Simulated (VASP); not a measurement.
Here is a VASP 6.6.1 calculation.

Contents of INCAR:

```
ALGO     = Normal         # electronic algorithm
EDIFF    = 1E-6           # SCF threshold, eV
EDIFFG   = -0.02          # ionic threshold
ENCUT    = 600            # plane-wave cutoff, eV
GGA      = PS             # functional
IBRION   = 2              # ionic algorithm
ISIF     = 3              # what is computed and relaxed
ISMEAR   = 0              # smearing method
LASPH    = T              # aspherical terms in the spheres
LCHARG   = F              # write CHGCAR
LREAL    = F              # projectors in reciprocal space
LWAVE    = F              # write WAVECAR
NELM     = 120            # most SCF steps
NSW      = 60             # ionic steps
PREC     = Accurate       # precision mode
SIGMA    = 0.05           # smearing width, eV
```

KPOINTS

```
k-points
0
Gamma
  4 3 4
```

The input POSCAR:

```
PrScO3
1.0
    5.7804000000      0.0000000000      0.0000000000
    0.0000000000      8.0250000000      0.0000000000
    0.0000000000      0.0000000000      5.6077000000
Pr Sc O
4 4 12
Direct
    0.4493000000      0.2500000000      0.4878800000
    0.0507000000      0.7500000000      0.9878800000
    0.9493000000      0.2500000000      0.0121200000
    0.5507000000      0.7500000000      0.5121200000
    0.0000000000      0.0000000000      0.5000000000
    0.5000000000      0.0000000000      0.0000000000
    0.5000000000      0.5000000000      0.0000000000
    0.0000000000      0.5000000000      0.5000000000
    0.0395000000      0.2500000000      0.6052000000
    0.4605000000      0.7500000000      0.1052000000
    0.5395000000      0.2500000000      0.8948000000
    0.9605000000      0.7500000000      0.3948000000
    0.1992000000      0.0555000000      0.1977000000
    0.3008000000      0.9445000000      0.6977000000
    0.6992000000      0.4445000000      0.3023000000
    0.8008000000      0.5555000000      0.8023000000
    0.8008000000      0.9445000000      0.8023000000
    0.6992000000      0.0555000000      0.3023000000
    0.3008000000      0.5555000000      0.6977000000
    0.1992000000      0.4445000000      0.1977000000
```

Potentials or basis: VASP PAW PBE potentials, release 64 (Pr_3, Sc_sv, O), 4f in core.

Command:

```bash
$ cat potpaw_PBE.64/Pr_3/POTCAR potpaw_PBE.64/Sc_sv/POTCAR potpaw_PBE.64/O/POTCAR > POTCAR
$ mpirun -np 1 vasp_std > vasp.out
```

Question: What does it give for the space group after relaxing (to 0.05 Å)?

Answer: Pnma (No. 62).

Question: Estimate the relaxed volume.

Answer: 12.91 Å³/atom.

Question: What does it give for the band gap on the k mesh?

Answer: 4.29 eV, direct.

Final structure:
```
CELL_PARAMETERS angstrom
5.78906 0.00000 0.00000
0.00000 8.00062 0.00000
0.00000 0.00000 5.57665
ATOMIC_POSITIONS crystal
Pr 0.44435 0.25000 0.48485
Pr 0.05565 0.75000 0.98485
Pr 0.94435 0.25000 0.01515
Pr 0.55565 0.75000 0.51515
Sc 0.00000 0.00000 0.50000
Sc 0.50000 0.00000 0.00000
Sc 0.50000 0.50000 0.00000
Sc 0.00000 0.50000 0.50000
O 0.03768 0.25000 0.60564
O 0.46232 0.75000 0.10564
O 0.53768 0.25000 0.89436
O 0.96232 0.75000 0.39436
O 0.20102 0.05600 0.19996
O 0.29898 0.94400 0.69996
O 0.70102 0.44400 0.30004
O 0.79898 0.55600 0.80004
O 0.79898 0.94400 0.80004
O 0.70102 0.05600 0.30004
O 0.29898 0.55600 0.69996
O 0.20102 0.44400 0.19996
```

Caveat: the PAW data sets were made with another functional, which shifts forces and pressure a little; spin-orbit coupling is left out, which moves the levels of the heavy elements; an odd mesh through Γ misses points on the zone boundary, where band edges often lie; the 4f electrons are frozen in the core as for a trivalent ion, so they carry no moment and show no levels. Expect the measured gap to be larger: semilocal functionals such as PBEsol lack the derivative discontinuity.

Run time: the PBEsol cell relaxation behind this (20 atoms in its input) took 95 min of wall time on one MPI rank of Intel Xeon Platinum 8259CL (Skylake/Cascade Lake). The host was shared with other jobs.
